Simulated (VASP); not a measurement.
# ZrTi (P4/mmm) in VASP: notebook

The runs below take ZrTi through single point, with PBEsol.

Everything below comes from runs of VASP 6.6.1. Logs are shortened: lines on timing, memory, paths and dates and some standing lists are left out, and cuts for length are marked.

### Step 1. The cell of the first run

Symmetry: P4/mmm, No. 123, tetragonal system. Conventional cell: a = 3.352 Å, b = 3.352 Å, c = 4.144 Å, α = 90.00°, β = 90.00°, γ = 90.00°. Within 4.2 Å of Zr (site symmetry 4/mmm) lie 8 Ti at 3.15 Å and 6 Zr at 3.35 to 4.14 Å. Ti (site symmetry 4/mmm) has 8 Zr at 3.15 Å and 6 Ti at 3.35 to 4.14 Å within 4.2 Å.

### Step 2. Single point, PBEsol (strained)

INCAR reads:

```
  PREC = Accurate
  ENCUT = 520
  EDIFF = 1E-7
  ISMEAR = 0
  SIGMA = 0.1
  LREAL = False
  LASPH = True
  NELM = 100
  ALGO = Normal
  ISIF = 2
  LWAVE = False
  LCHARG = False
  GGA = PS
  NBANDS = 19
```

KPOINTS reads:

```
Automatic mesh
0
Gamma
  14 14 10
```

POSCAR reads:

```
ZrTi
1.0
    3.3519585465      0.0000000000      0.0000000000
    0.0000000000      3.3519585465      0.0000000000
    0.0000000000      0.0000000000      4.1437397644
Zr Ti
1 1
Direct
    0.5000000000      0.5000000000      0.5000000000
    0.0000000000      0.0000000000      0.0000000000
```

Potentials or basis: VASP PAW PBE potentials, release 64 (Zr_sv, Ti_sv).

On the command line:

```bash
cat potpaw_PBE.64/Zr_sv/POTCAR potpaw_PBE.64/Ti_sv/POTCAR > POTCAR
mpirun -np 1 vasp_std > vasp.out
```

OUTCAR:

```text
PREC = Accurate
   ENCUT = 520
   EDIFF = 1E-7
   ISMEAR = 0
   LREAL = False
   LASPH = True
   NELM = 100
   ISIF = 2
   GGA = PS

 ion  position               nearest neighbor table
   1  0.500  0.500  0.500-   2 3.15   2 3.15   2 3.15   2 3.15   2 3.15   2 3.15   2 3.15   2 3.15

   2  0.000  0.000  0.000-   1 3.15   1 3.15   1 3.15   1 3.15   1 3.15   1 3.15   1 3.15   1 3.15

  LATTYP: Found a simple tetragonal cell.
 ALAT       =     3.3519585465
 C/A-ratio  =     1.2362145017

  Lattice vectors:

 A1 = (   3.3519585465,   0.0000000000,   0.0000000000)
 A2 = (   0.0000000000,   3.3519585465,   0.0000000000)
 A3 = (   0.0000000000,   0.0000000000,   4.1437397644)

Analysis of symmetry for initial positions (statically):
=====================================================================
 Subroutine PRICEL returns:
 Original cell was already a primitive cell.

 Routine SETGRP: Setting up the symmetry group for a
 simple tetragonal supercell.

 Subroutine GETGRP returns: Found 16 space group operations
 (whereof 16 operations were pure point group operations)
 out of a pool of 16 trial point group operations.

The static configuration has the point symmetry D_4h.

Analysis of symmetry for dynamics (positions and initial velocities):
=====================================================================
 Subroutine PRICEL returns:
 Original cell was already a primitive cell.

 Routine SETGRP: Setting up the symmetry group for a
 simple tetragonal supercell.

 Subroutine GETGRP returns: Found 16 space group operations
 (whereof 16 operations were pure point group operations)
 out of a pool of 16 trial point group operations.

The dynamic configuration has the point symmetry D_4h.

 Subroutine INISYM returns: Found 16 space group operations
 (whereof 16 operations are pure point group operations),
 and found     1 'primitive' translations

----------------------------------------------------------------------------------------

                                     Primitive cell

  volume of cell :      46.5575

  direct lattice vectors                    reciprocal lattice vectors
     3.351958547  0.000000000  0.000000000     0.298333045  0.000000000  0.000000000
     0.000000000  3.351958547  0.000000000     0.000000000  0.298333045  0.000000000
     0.000000000  0.000000000  4.143739764     0.000000000  0.000000000  0.241327896

  length of vectors
     3.351958547  3.351958547  4.143739764     0.298333045  0.298333045  0.241327896

  position of ions in fractional coordinates (direct lattice)
     0.500000000  0.500000000  0.500000000
     0.000000000  0.000000000  0.000000000

  ion indices of the primitive-cell ions
   primitive index   ion index
                 1           1
                 2           2

----------------------------------------------------------------------------------------

 KPOINTS: Automatic mesh

Automatic generation of k-mesh.
 Grid dimensions read from file:
 generate k-points for:   14   14   10

 Generating k-lattice:

  Cartesian coordinates                     Fractional coordinates (reciprocal lattice)
     0.021309503  0.000000000  0.000000000     0.071428571  0.000000000  0.000000000
     0.000000000  0.021309503  0.000000000     0.000000000  0.071428571  0.000000000
     0.000000000  0.000000000  0.024132790     0.000000000  0.000000000  0.100000000

  Length of vectors
     0.021309503  0.021309503  0.024132790

  Shift w.r.t. Gamma in fractional coordinates (k-lattice)
     0.000000000  0.000000000  0.000000000

 Subroutine IBZKPT returns following result:
 ===========================================

 Found    216 irreducible k-points:

 Following reciprocal coordinates:
            Coordinates               Weight
  0.000000  0.000000  0.000000      1.000000
  0.071429  0.000000  0.000000      4.000000
  0.142857  0.000000  0.000000      4.000000
  0.214286  0.000000  0.000000      4.000000
  0.285714  0.000000  0.000000      4.000000
  0.357143  0.000000  0.000000      4.000000
[... 16 lines left out ...]
  0.285714  0.214286  0.000000      8.000000
  0.357143  0.214286  0.000000      8.000000
 [... further k-points ...]
   k-points           NKPTS =    216   k-points in BZ     NKDIM =    216   number of bands    NBANDS=     19
   number of dos      NEDOS =    301   number of ions     NIONS =      2
   total plane-waves  NPLWV =  25088
   dimension x,y,z NGX =    28 NGY =   28 NGZ =   32
   dimension x,y,z NGXF=    56 NGYF=   56 NGZF=   64
   ions per type =               1   1
   NGX,Y,Z   is equivalent  to a cutoff of  13.89, 13.89, 12.84 a.u.
   NGXF,Y,Z  is equivalent  to a cutoff of  27.77, 27.77, 25.68 a.u.
 SYSTEM =  unknown system
   PREC   = accura    normal or accurate (medium, high low for compatibility)
   ISTART =      0    job   : 0-new  1-cont  2-samecut
   ICHARG =      2    charge: 1-file 2-atom 10-const
   ISPIN  =      1    spin polarized calculation?
   LNONCOLLINEAR =      F non collinear calculations
   LSORBIT =      F    spin-orbit coupling
   LASPH  =      T    aspherical Exc in radial PAW
   ENCUT  =  520.0 eV  38.22 Ry    6.18 a.u.   6.23  6.23  7.70*2*pi/ulx,y,z
   NELM   =    100;   NELMIN=  2; NELMDL= -5     # of ELM steps
   EDIFF  = 0.1E-06   stopping-criterion for ELM
   LREAL  =      F    real-space projection
   EDIFFG = 0.1E-05   stopping-criterion for IOM
   NSW    =      0    number of steps for IOM
   IBRION =     -1    ionic relax: 0-MD 1-quasi-New 2-CG
   NFREE  =      0    steps in history (QN), initial steepest desc. (CG)
   ISIF   =      2    stress and relaxation
   ISYM   =      2    0-nonsym 1-usesym 2-fastsym
   POTIM  = 0.5000    time-step for ionic-motion
   TEBEG  =    0.0;   TEEND  =   0.0 temperature during run
   PSTRESS=    0.0 pullay stress
   NELECT =      24.0000    total number of electrons
   NUPDOWN=      -1.0000    fix difference up-down
   EMIN   =  10.00;   EMAX   =-10.00  energy-range for DOS
   EFERMI =   0.00;   METHOD = LEGACY
   ISMEAR =     0;   SIGMA  =   0.10  broadening in eV -4-tet -1-fermi 0-gaus
   EFERMI_NEDOS =   21; number of points for ismear=-14 and -15
   IALGO  =     38    algorithm
   IMIX   =      4    mixing-type and parameters
     AMIX     =   0.40;   BMIX     =  1.00
     AMIX_MAG =   1.60;   BMIX_MAG =  1.00
  volume/ion in A,a.u.               =      23.28       157.09
  Fermi-wavevector in a.u.,A,eV,Ry     =   1.312649  2.480547 23.443488  1.723048
  Thomas-Fermi vector in A             =   2.443027
   LORBIT       =      0    0 simple, 1 ext, 2 COOP (PROOUT), +10 PAW based schemes
   GGA     = PS    functional components
   LHFCALC =     F    Hartree Fock is set to
   AEXX    =    0.0000 exact exchange contribution
   IVDW    =     0    specifies the selected vdW correction
   LEPSILON=     F    determine dielectric tensor
   LRPA    =     F    only Hartree local field effects (RPA)
 non-spin polarized calculation
 Gauss-broadening in eV      SIGMA  =   0.10
  energy-cutoff  :      520.00
  volume of cell :       46.56
 maximum number of plane-waves:      1272
 NGX is ok and might be reduce to    28
   NGX = 13   NGY = 13   NGZ = 15

 number of electron      24.0000003 magnetization

 Free energy of the ion-electron system (eV)
  ---------------------------------------------------
  ext. energy  EPLUGINS =         0.00000000
  ---------------------------------------------------
  free energy    TOTEN  =       -16.86871492 eV

  energy without entropy =      -16.84328114  energy(sigma->0) =      -16.85599803

 E-fermi :   7.0397     XC(G=0): -10.7704

 val. band max:        7.0396594993   @ k =   0.5000   0.2143   0.3000
 cond. band min:       7.0417485674   @ k =   0.5000   0.0000   0.3000
 fundamental gap:      0.0020890681
 Fermi energy:         7.0397281909

 k-point     1 :       0.0000    0.0000    0.0000
  band No.  band energies     occupation
      1     -49.7820      2.00000
      2     -41.5786      2.00000
      3     -26.1110      2.00000
      4     -26.0630      2.00000
      5     -26.0630      2.00000
      6     -19.5967      2.00000
[... 11 lines left out ...]
     18      11.1909      0.00000
     19      11.1954      0.00000

 k-point     2 :       0.0714    0.0000    0.0000
  band No.  band energies     occupation
      1     -49.7817      2.00000
      2     -41.5773      2.00000
      3     -26.1103      2.00000
      4     -26.0672      2.00000
      5     -26.0625      2.00000
      6     -19.5956      2.00000
[... 11 lines left out ...]
     18      11.0031      0.00000
     19      11.1542      0.00000

 k-point     3 :       0.1429    0.0000    0.0000
  band No.  band energies     occupation
      1     -49.7807      2.00000
      2     -41.5737      2.00000
      3     -26.1084      2.00000
      4     -26.0789      2.00000
      5     -26.0613      2.00000
      6     -19.5923      2.00000
[... 11 lines left out ...]
     18      10.5636      0.00000
     19      11.0343      0.00000

 k-point     4 :       0.2143    0.0000    0.0000
  band No.  band energies     occupation
      1     -49.7793      2.00000
      2     -41.5684      2.00000
      3     -26.1058      2.00000
      4     -26.0958      2.00000
      5     -26.0596      2.00000
      6     -19.5876      2.00000
[... 11 lines left out ...]
     18      10.0514      0.00000
     19      10.8476      0.00000

 k-point     5 :       0.2857    0.0000    0.0000
  band No.  band energies     occupation
      1     -49.7777      2.00000
      2     -41.5626      2.00000
      3     -26.1145      2.00000
      4     -26.1028      2.00000
      5     -26.0576      2.00000
      6     -19.6546      2.00000
[... 11 lines left out ...]
     18       9.8719      0.00000
     19      10.6146      0.00000
[... 334 lines left out ...]
      2     -41.5473      2.00000
      3     -26.1461      2.00000
      4     -26.0959      2.00000
      5     -26.0709      2.00000
      6     -19.7766      2.00000
[... 11 lines left out ...]
     18      10.0546      0.00000
     19      10.3773      0.00000

 k-point    22 :       0.2143    0.2143    0.0000
  band No.  band energies     occupation
      1     -49.7766      2.00000
      2     -41.5581      2.00000
      3     -26.1012      2.00000
      4     -26.0937      2.00000
      5     -26.0922      2.00000
      6     -19.5763      2.00000
[... 11 lines left out ...]
     18       9.8390      0.00000
     19      11.1202      0.00000

 k-point    23 :       0.2857    0.2143    0.0000
  band No.  band energies     occupation
      1     -49.7751      2.00000
      2     -41.5522      2.00000
      3     -26.1121      2.00000
      4     -26.0986      2.00000
      5     -26.0913      2.00000
      6     -19.6386      2.00000
[... 11 lines left out ...]
     18       9.9172      0.00000
     19      11.0575      0.00000

 k-point    24 :       0.3571    0.2143    0.0000
  band No.  band energies     occupation
      1     -49.7737      2.00000
      2     -41.5469      2.00000
      3     -26.1291      2.00000
      4     -26.0962      2.00000
      5     -26.0899      2.00000
      6     -19.7046      2.00000
[... 11 lines left out ...]
     18      10.0572      0.00000
     19      10.9030      0.00000

 [... further k-points ...]

------------------------ aborting loop because EDIFF is reached ----------------------------------------

  FORCE on cell =-STRESS in cart. coord.  units (eV):
  Direction    XX          YY          ZZ          XY          YZ          ZX
  --------------------------------------------------------------------------------------
  -------------------------------------------------------------------------------------
  Total       -4.2014440     -4.2014440     -3.5273779      0.0000000      0.0000000     -0.0000000
  in kB     -144.5837265   -144.5837265   -121.3871786      0.0000000      0.0000000     -0.0000000
  external PRESSURE =    -136.8515439 kB  Pullay stress =       0.0000000 kB

 VOLUME and BASIS-vectors are now :
 -----------------------------------------------------------------------------
  energy-cutoff  :      520.00
  volume of cell :       46.56
      direct lattice vectors                 reciprocal lattice vectors
     3.351958547  0.000000000  0.000000000     0.298333045  0.000000000  0.000000000
     0.000000000  3.351958547  0.000000000     0.000000000  0.298333045  0.000000000
     0.000000000  0.000000000  4.143739764     0.000000000  0.000000000  0.241327896

 POSITION                                       TOTAL-FORCE (eV/Angst)
 -----------------------------------------------------------------------------------
      1.67598      1.67598      2.07187         0.000000      0.000000      0.000000
      0.00000      0.00000      0.00000         0.000000      0.000000      0.000000
 -----------------------------------------------------------------------------------
    total drift:                                0.000000      0.000000      0.000000

  FREE ENERGIE OF THE ION-ELECTRON SYSTEM (eV)
  ---------------------------------------------------
  free  energy   TOTEN  =       -16.8687149176 eV

  energy  without entropy=      -16.8432811371  energy(sigma->0) =      -16.85599803
```

Run time: 1.9 min. Hardware: 1 thread of AMD EPYC 9R45 (Zen 5), shared host; peak memory 0.29 GiB.

What came out:

```yaml
Free_energy: -16.8687 eV
Pressure: -13.7 GPa
Band_gap_on_the_k_mesh: zero (bands 12 and 13 overlap by 1.25 eV)
```

Stress tensor (GPa, compression positive):
```
-14.46   0.00   0.00
  0.00 -14.46   0.00
  0.00   0.00 -12.14
```

Levels at points of the mesh, in eV from the Fermi level:
```tsv
k point	band 9	band 10	band 11	band 12	band 13	band 14	band 15	band 16
(0.00, 0.00, 0.00)	-5.45	-2.19	-1.73	0.59	0.59	1.50	1.59	2.76
(0.50, 0.00, 0.00)	-2.41	-1.94	0.02	0.03	0.08	0.25	1.09	1.51
(0.50, 0.50, 0.00)	-2.64	-2.06	-1.31	-1.31	1.73	1.73	2.46	2.77
(0.00, 0.00, 0.50)	-3.29	-2.92	-0.50	-0.24	1.23	1.23	1.33	1.87
(0.50, 0.00, 0.50)	-2.65	-2.24	0.16	0.21	0.54	0.78	1.09	1.62
(0.50, 0.50, 0.50)	-1.52	-0.80	-0.80	-0.66	-0.15	-0.15	1.65	2.47
```

Caveat: the cell differs from its parent crystal (strained); the cell stands under tension; the PAW data sets were made with another functional, which shifts forces and pressure a little.

### Step 3. Single point, PBEsol (strained)

INCAR reads:

```
PREC = Accurate
ENCUT = 520
EDIFF = 1E-6
ISMEAR = 0
SIGMA = 0.1
LREAL = F
LASPH = T
NELM = 100
ALGO = Normal
ISIF = 2
LWAVE = F
LCHARG = T
GGA = PS
LELF = T
LVHAR = T
NBANDS = 19
```

KPOINTS is that of step 2.

POSCAR reads:

```
ZrTi
1.0
    3.2705814463      0.0000000000      0.0000000000
    0.0000000000      3.2705814463      0.0000000000
    0.0000000000      0.0000000000      4.0339682097
Zr Ti
1 1
Direct
    0.5000000000      0.5000000000      0.5000000000
    0.0000000000      0.0000000000      0.0000000000
```

Potentials or basis: VASP PAW PBE potentials, release 64 (Zr_sv, Ti_sv).

On the command line:

```bash
cat potpaw_PBE.64/Zr_sv/POTCAR potpaw_PBE.64/Ti_sv/POTCAR > POTCAR
mpirun -np 1 vasp_std > vasp.out
```

OUTCAR:

```text
PREC = Accurate
   ENCUT = 520
   EDIFF = 1E-6
   ISMEAR = 0
   LREAL = F
   LASPH = T
   NELM = 100
   ISIF = 2
   GGA = PS

 ion  position               nearest neighbor table
   1  0.500  0.500  0.500-   2 3.07   2 3.07   2 3.07   2 3.07   2 3.07   2 3.07   2 3.07   2 3.07

   2  0.000  0.000  0.000-   1 3.07   1 3.07   1 3.07   1 3.07   1 3.07   1 3.07   1 3.07   1 3.07

  LATTYP: Found a simple tetragonal cell.
 ALAT       =     3.2705814463
 C/A-ratio  =     1.2334101064

  Lattice vectors:

[... 190 lines left out ...]
      4     -25.1532      2.00000
      5     -25.1532      2.00000
      6     -18.6439      2.00000
[... 505 lines left out ...]
      6     -18.7932      2.00000
[... 11 lines left out ...]
     18      11.1141      0.00000
     19      12.0387      0.00000

 [... further k-points ...]
[... 5 lines left out ...]
  --------------------------------------------------------------------------------------
  -------------------------------------------------------------------------------------
  Total       -2.6471372     -2.6471372     -2.0326632      0.0000000     -0.0000000      0.0000000
  in kB      -98.2889330    -98.2889330    -75.4733466      0.0000000     -0.0000000      0.0000000
  external PRESSURE =     -90.6837375 kB  Pullay stress =       0.0000000 kB

 VOLUME and BASIS-vectors are now :
 -----------------------------------------------------------------------------
  energy-cutoff  :      520.00
  volume of cell :       43.15
      direct lattice vectors                 reciprocal lattice vectors
     3.270581446  0.000000000  0.000000000     0.305756030  0.000000000  0.000000000
     0.000000000  3.270581446  0.000000000     0.000000000  0.305756030  0.000000000
     0.000000000  0.000000000  4.033968210     0.000000000  0.000000000  0.247894864

 POSITION                                       TOTAL-FORCE (eV/Angst)
 -----------------------------------------------------------------------------------
      1.63529      1.63529      2.01698         0.000000      0.000000      0.000000
      0.00000      0.00000      0.00000         0.000000      0.000000      0.000000
 -----------------------------------------------------------------------------------
    total drift:                                0.000000      0.000000     -0.000000

  FREE ENERGIE OF THE ION-ELECTRON SYSTEM (eV)
  ---------------------------------------------------
  free  energy   TOTEN  =       -17.1118840362 eV

  energy  without entropy=      -17.0885816371  energy(sigma->0) =      -17.10023284
```

OSZICAR:

```text
N       E                     dE             d eps       ncg     rms          rms(c)
DAV:   1     0.254185588179E+03    0.25419E+03   -0.12515E+04  8208   0.137E+03
DAV:   2     0.165171675856E+01   -0.25253E+03   -0.24713E+03  8569   0.405E+02
DAV:   3    -0.183830508976E+02   -0.20035E+02   -0.19565E+02 14657   0.100E+02
DAV:   4    -0.192007976993E+02   -0.81775E+00   -0.81525E+00 10391   0.172E+01
DAV:   5    -0.192309239251E+02   -0.30126E-01   -0.30111E-01 12106   0.253E+00    0.144E+01
DAV:   6    -0.184979304203E+02    0.73299E+00   -0.22477E+01  9997   0.293E+01    0.919E+00
DAV:   7    -0.173383813417E+02    0.11595E+01   -0.15134E+01 10520   0.187E+01    0.449E+00
DAV:   8    -0.171109942684E+02    0.22739E+00   -0.14479E+00  9908   0.803E+00    0.124E+00
DAV:   9    -0.171156857527E+02   -0.46915E-02   -0.19305E-01 11794   0.267E+00    0.614E-01
DAV:  10    -0.171123174191E+02    0.33683E-02   -0.22860E-02 10090   0.844E-01    0.207E-01
DAV:  11    -0.171119776802E+02    0.33974E-03   -0.56358E-03 10859   0.520E-01    0.960E-02
DAV:  12    -0.171119173161E+02    0.60364E-04   -0.37993E-04 11496   0.112E-01    0.612E-02
DAV:  13    -0.171118842174E+02    0.33099E-04   -0.14057E-04  9176   0.864E-02    0.166E-02
DAV:  14    -0.171118840362E+02    0.18111E-06   -0.89770E-06  9511   0.215E-02
   1 F= -.17111884E+02 E0= -.17100233E+02  d E =-.233024E-01
```

stdout:

```text
POSCAR found type information on POSCAR ZrTi
 POSCAR found :  2 types and       2 ions
 scaLAPACK will be used
 -----------------------------------------------------------------------------
|                                                                             |
|                                                                             |
|     You enforced a specific xc type in the INCAR file but a different       |
|     I HOPE YOU KNOW WHAT YOU ARE DOING!                                     |
|                                                                             |
 -----------------------------------------------------------------------------

 LDA part: xc-table for (Slater+PW92), standard interpolation
 POSCAR, INCAR and KPOINTS ok, starting setup
 FFT: planning ... GRIDC
 FFT: planning ... GRID_SOFT
 FFT: planning ... GRID
 WAVECAR not read
 entering main loop
```

Wall time 66 s (1 thread of AMD EPYC 9R45 (Zen 5), shared host); peak memory 0.26 GiB.

Results:

| Property | Result |
| --- | --- |
| Free energy | -17.1119 eV |
| Pressure | -9.1 GPa |
| Band gap on the k mesh | zero (bands 12 and 13 overlap by 1.31 eV) |

Caveat: the cell differs from its parent crystal (strained); the cell stands under tension; the PAW data sets were made with another functional, which shifts forces and pressure a little.
